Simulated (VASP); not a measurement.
# CaCu2Si2 (I4/mmm) in VASP: notebook

The runs below take CaCu2Si2 through single point, with r2SCAN.

Everything below comes from runs of VASP 6.6.1. Logs are shortened: lines on timing, memory, paths and dates and some standing lists are left out, and cuts for length are marked.

## Step 1: The cell of the first run

It takes space group I4/mmm (No. 139, tetragonal). The conventional cell has a = 4.010 Å, b = 4.010 Å, c = 9.789 Å, α = 90.00°, β = 90.00°, γ = 90.00°. Ca (site symmetry 4/mmm) has 10 Si at 3.07 to 3.72 Å and 8 Cu at 3.16 Å and 4 Ca at 4.01 Å within 4.1 Å. Si (site symmetry 4mm) has 1 Si at 2.35 Å and 4 Cu at 2.37 Å and 4 Ca at 3.07 Å within 3.1 Å. Cu (site symmetry -4m2) has 4 Si at 2.37 Å and 4 Cu at 2.84 Å and 4 Ca at 3.16 Å within 3.2 Å.

## Step 2: Single point, r2SCAN

Input file POSCAR:

```
CaCu2Si2
1.0
   -2.0051162700      2.0051162700      4.8944686600
    2.0051162700     -2.0051162700      4.8944686600
    2.0051162700      2.0051162700     -4.8944686600
Ca Si Cu
1 2 2
Direct
    0.0000000000      0.0000000000      0.0000000000
    0.3798805400      0.3798805400      0.0000000000
    0.6201194600      0.6201194600      0.0000000000
    0.7500000000      0.2500000000      0.5000000000
    0.2500000000      0.7500000000      0.5000000000
```

Input file INCAR.step1:

```
SYSTEM = CaCu2Si2
ALGO = Normal ; EDIFF = 1E-4
ENCUT = 520 ; GGA = PE
ISMEAR = -1 ; LASPH = .TRUE.
LCHARG = .FALSE. ; LREAL = .FALSE.
LWAVE = .TRUE. ; NBANDS = 28
NELM = 100 ; PREC = Accurate
SIGMA = 0.1
```

Input file INCAR.step2:

```
SYSTEM = CaCu2Si2
ALGO = Normal ; EDIFF = 1E-6
ENCUT = 520 ; ISIF = 2
ISMEAR = -1 ; ISTART = 1
LASPH = .TRUE. ; LCHARG = .FALSE.
LMIXTAU = .TRUE. ; LREAL = .FALSE.
LWAVE = .FALSE. ; METAGGA = R2SCAN
NBANDS = 28 ; NELM = 100
PREC = Accurate ; SIGMA = 0.1
```

Input file KPOINTS:

```
k-points
0
G
  11 11 11
  0 0 0
```

Potentials or basis: VASP PAW PBE potentials, release 64 (Ca_sv, Si, Cu).

Command:

```bash
$ cat potpaw_PBE.64/Ca_sv/POTCAR potpaw_PBE.64/Si/POTCAR potpaw_PBE.64/Cu/POTCAR > POTCAR
$ cp INCAR.step1 INCAR
$ mpirun -np 1 vasp_std > vasp.out
$ cp INCAR.step2 INCAR
$ mpirun -np 1 vasp_std > vasp.out
```

OUTCAR:

```text
SYSTEM = CaCu2Si2
   EDIFF = 1E-6
   ENCUT = 520
   ISIF = 2
   ISMEAR = -1
   ISTART = 1
   LASPH = .TRUE.
   LREAL = .FALSE.
   METAGGA = R2SCAN
   NELM = 100
   PREC = Accurate

 ion  position               nearest neighbor table
   1  0.000  0.000  0.000-   3 3.07   3 3.07   3 3.07   2 3.07   3 3.07   2 3.07   2 3.07   2 3.07

   2  0.380  0.380  0.000-   3 2.35   4 2.37   5 2.37   5 2.37   4 2.37   1 3.07   1 3.07   1 3.07
                             1 3.07
   3  0.620  0.620  0.000-   2 2.35   4 2.37   5 2.37   4 2.37   5 2.37   1 3.07   1 3.07   1 3.07
                             1 3.07
   4  0.750  0.250  0.500-   2 2.37   3 2.37   2 2.37   3 2.37
   5  0.250  0.750  0.500-   2 2.37   3 2.37   2 2.37   3 2.37

  LATTYP: Found a body centered tetragonal cell.
 ALAT       =     4.0102325400
 C/A-ratio  =     2.4409899482

  Lattice vectors:

 A1 = (  -2.0051162700,   2.0051162700,   4.8944686600)
 A2 = (   2.0051162700,  -2.0051162700,   4.8944686600)
 A3 = (   2.0051162700,   2.0051162700,  -4.8944686600)

Analysis of symmetry for initial positions (statically):
=====================================================================
 Subroutine PRICEL returns:
 Original cell was already a primitive cell.

 Routine SETGRP: Setting up the symmetry group for a
 body centered tetragonal supercell.

 Subroutine GETGRP returns: Found 16 space group operations
 (whereof 16 operations were pure point group operations)
 out of a pool of 16 trial point group operations.

The static configuration has the point symmetry D_4h.

Analysis of symmetry for dynamics (positions and initial velocities):
=====================================================================
 Subroutine PRICEL returns:
 Original cell was already a primitive cell.

 Routine SETGRP: Setting up the symmetry group for a
 body centered tetragonal supercell.

 Subroutine GETGRP returns: Found 16 space group operations
 (whereof 16 operations were pure point group operations)
 out of a pool of 16 trial point group operations.

The dynamic configuration has the point symmetry D_4h.

 Subroutine INISYM returns: Found 16 space group operations
 (whereof 16 operations are pure point group operations),
 and found     1 'primitive' translations

----------------------------------------------------------------------------------------

[... 98 lines left out ...]
   EDIFF  = 0.1E-05   stopping-criterion for ELM
   LREAL  =      F    real-space projection
   EDIFFG = 0.1E-04   stopping-criterion for IOM
   NSW    =      0    number of steps for IOM
   IBRION =     -1    ionic relax: 0-MD 1-quasi-New 2-CG
   NFREE  =      0    steps in history (QN), initial steepest desc. (CG)
   ISIF   =      2    stress and relaxation
   ISYM   =      2    0-nonsym 1-usesym 2-fastsym
   POTIM  = 0.5000    time-step for ionic-motion
   TEBEG  =    0.0;   TEEND  =   0.0 temperature during run
   PSTRESS=    0.0 pullay stress
   NELECT =      40.0000    total number of electrons
   NUPDOWN=      -1.0000    fix difference up-down
   EMIN   =  10.00;   EMAX   =-10.00  energy-range for DOS
   EFERMI =   0.00;   METHOD = LEGACY
   ISMEAR =    -1;   SIGMA  =   0.10  broadening in eV -4-tet -1-fermi 0-gaus
   EFERMI_NEDOS =   21; number of points for ismear=-14 and -15
   IALGO  =     38    algorithm
   IMIX   =      4    mixing-type and parameters
     AMIX     =   0.40;   BMIX     =  1.00
     AMIX_MAG =   1.60;   BMIX_MAG =  1.00
  volume/ion in A,a.u.               =      15.74       106.24
  Fermi-wavevector in a.u.,A,eV,Ry     =   1.306411  2.468759 23.221207  1.706711
  Thomas-Fermi vector in A             =   2.437215
   LORBIT       =      0    0 simple, 1 ext, 2 COOP (PROOUT), +10 PAW based schemes
   METAGGA = R2SCAN    functional components
   LHFCALC =     F    Hartree Fock is set to
   AEXX    =    0.0000 exact exchange contribution
   IVDW    =     0    specifies the selected vdW correction
   LEPSILON=     F    determine dielectric tensor
   LRPA    =     F    only Hartree local field effects (RPA)
 non-spin polarized calculation
  energy-cutoff  :      520.00
  volume of cell :       78.71
 maximum number of plane-waves:      2146
 NGX is ok and might be reduce to    42
   NGX = 21   NGY = 21   NGZ = 21

 number of electron      40.0000021 magnetization

 Free energy of the ion-electron system (eV)
  ---------------------------------------------------
  ext. energy  EPLUGINS =         0.00000000
  ---------------------------------------------------
  free energy    TOTEN  =       -48.37484601 eV

  energy without entropy =      -48.32488961  energy(sigma->0) =      -48.34986781

 E-fermi :   6.8470     XC(G=0): -11.7044

 val. band max:        6.8250306531   @ k =   0.1818   0.0909   0.0909
 cond. band min:       6.8475404123   @ k =  -0.0909  -0.3636   0.0909
 fundamental gap:      0.0225097592
 Fermi energy:         6.8469759893

 k-point     1 :       0.0000    0.0000    0.0000
  band No.  band energies     occupation
      1     -35.1180      2.00000
      2     -15.3274      2.00000
      3     -15.2903      2.00000
      4     -15.2903      2.00000
      5      -4.5859      2.00000
      6      -0.1796      2.00000
[... 733 lines left out ...]
     27      12.4956      0.00000
     28      13.1583      0.00000

 [... further k-points ...]

------------------------ aborting loop because EDIFF is reached ----------------------------------------

  FORCE on cell =-STRESS in cart. coord.  units (eV):
  Direction    XX          YY          ZZ          XY          YZ          ZX
  --------------------------------------------------------------------------------------
  -------------------------------------------------------------------------------------
  Total        1.1439580      1.1439580      1.1922968      0.0000000      0.0000000     -0.0000000
  in kB       23.2849877     23.2849877     24.2689107      0.0000000      0.0000000     -0.0000000
  external PRESSURE =      23.6129620 kB  Pullay stress =       0.0000000 kB

 VOLUME and BASIS-vectors are now :
 -----------------------------------------------------------------------------
  energy-cutoff  :      520.00
  volume of cell :       78.71
      direct lattice vectors                 reciprocal lattice vectors
    -2.005116270  2.005116270  4.894468660     0.000000000  0.249362098  0.102156135
     2.005116270 -2.005116270  4.894468660     0.249362098  0.000000000  0.102156135
     2.005116270  2.005116270 -4.894468660     0.249362098  0.249362098  0.000000000

 POSITION                                       TOTAL-FORCE (eV/Angst)
 -----------------------------------------------------------------------------------
      0.00000      0.00000      0.00000        -0.000000     -0.000000      0.000000
      0.00000      0.00000      3.71863         0.000000      0.000000      0.008204
      0.00000      0.00000      6.07031         0.000000      0.000000     -0.008204
      0.00000      2.00512      2.44723        -0.000000     -0.000000      0.000000
      2.00512      0.00000      2.44723        -0.000000     -0.000000      0.000000
 -----------------------------------------------------------------------------------
    total drift:                               -0.000000     -0.000000      0.000000

  FREE ENERGIE OF THE ION-ELECTRON SYSTEM (eV)
  ---------------------------------------------------
  free  energy   TOTEN  =       -48.3748460131 eV

  energy  without entropy=      -48.3248896068  energy(sigma->0) =      -48.34986781
```

OUTCAR.step1:

```text
SYSTEM = CaCu2Si2
   EDIFF = 1E-4
   ENCUT = 520
   GGA = PE
   ISMEAR = -1
   LASPH = .TRUE.
   LREAL = .FALSE.
   NELM = 100
[... 978 lines left out ...]
      0.00000      0.00000      6.07031         0.000000      0.000000     -0.131593
      0.00000      2.00512      2.44723        -0.000000     -0.000000      0.000000
      2.00512      0.00000      2.44723        -0.000000     -0.000000     -0.000000
 -----------------------------------------------------------------------------------
    total drift:                               -0.000000     -0.000000      0.000000

  FREE ENERGIE OF THE ION-ELECTRON SYSTEM (eV)
  ---------------------------------------------------
  free  energy   TOTEN  =       -22.2261297372 eV

  energy  without entropy=      -22.1735561265  energy(sigma->0) =      -22.19984293
```

OSZICAR.step1:

```text
N       E                     dE             d eps       ncg     rms          rms(c)
DAV:   1     0.313891431845E+03    0.31389E+03   -0.17883E+04  7072   0.177E+03
DAV:   2    -0.605121676331E+01   -0.31994E+03   -0.30987E+03  7092   0.374E+02
DAV:   3    -0.266277480545E+02   -0.20577E+02   -0.19719E+02  9148   0.114E+02
DAV:   4    -0.279520494350E+02   -0.13243E+01   -0.13110E+01 13152   0.238E+01
DAV:   5    -0.279766447801E+02   -0.24595E-01   -0.24549E-01 10020   0.293E+00    0.231E+01
DAV:   6    -0.339486161575E+02   -0.59720E+01   -0.14500E+02  9556   0.259E+02    0.201E+01
DAV:   7    -0.228469740303E+02    0.11102E+02   -0.39051E+01  9096   0.112E+02    0.690E+00
DAV:   8    -0.223240699027E+02    0.52290E+00   -0.36251E+00 11500   0.269E+01    0.299E+00
DAV:   9    -0.222250652980E+02    0.99005E-01   -0.63800E-01 12924   0.133E+01    0.800E-01
DAV:  10    -0.222274447387E+02   -0.23794E-02   -0.65679E-02  9476   0.146E+00    0.414E-01
DAV:  11    -0.222261723864E+02    0.12724E-02   -0.74609E-03 12628   0.132E+00    0.207E-01
DAV:  12    -0.222263885461E+02   -0.21616E-03   -0.32444E-03 11920   0.109E+00    0.117E-01
DAV:  13    -0.222261469990E+02    0.24155E-03   -0.96990E-04 11612   0.544E-01    0.532E-02
DAV:  14    -0.222261297372E+02    0.17262E-04   -0.40999E-05  4800   0.859E-02
   1 F= -.22226130E+02 E0= -.22199843E+02  d E =-.525736E-01
```

Run time: 25 min. Hardware: 1 thread of AMD EPYC 7R13, shared host; peak memory 0.47 GiB.

Results:

```
Free energy            : -48.3748 eV
Pressure               : 2.4 GPa
Largest force          : 0.008 eV/Å
Band gap on the k mesh : zero (bands 20 and 21 overlap by 3.14 eV)
```

Forces in eV/Å, atoms in the order of the input:
```
Ca   0.000  0.000  0.000
Si   0.000  0.000  0.008
Si   0.000  0.000 -0.008
Cu   0.000  0.000  0.000
Cu   0.000  0.000  0.000
```

Stress tensor (GPa, compression positive):
```
2.33 0.00 0.00
0.00 2.33 0.00
0.00 0.00 2.43
```

Levels at points of the mesh, in eV from the Fermi level:
| k point | band 17 | band 18 | band 19 | band 20 | band 21 | band 22 | band 23 | band 24 |
| --- | --- | --- | --- | --- | --- | --- | --- | --- |
| (0.00, 0.00, 0.00) | -2.70 | -1.34 | -1.34 | 0.83 | 0.99 | 0.99 | 2.88 | 3.88 |

Caveat: the PAW data sets were made with another functional, which shifts forces and pressure a little.

[end of part 1 of 2]

The gap in the log of VASP goes by the Fermi energy; the results here count the filled bands.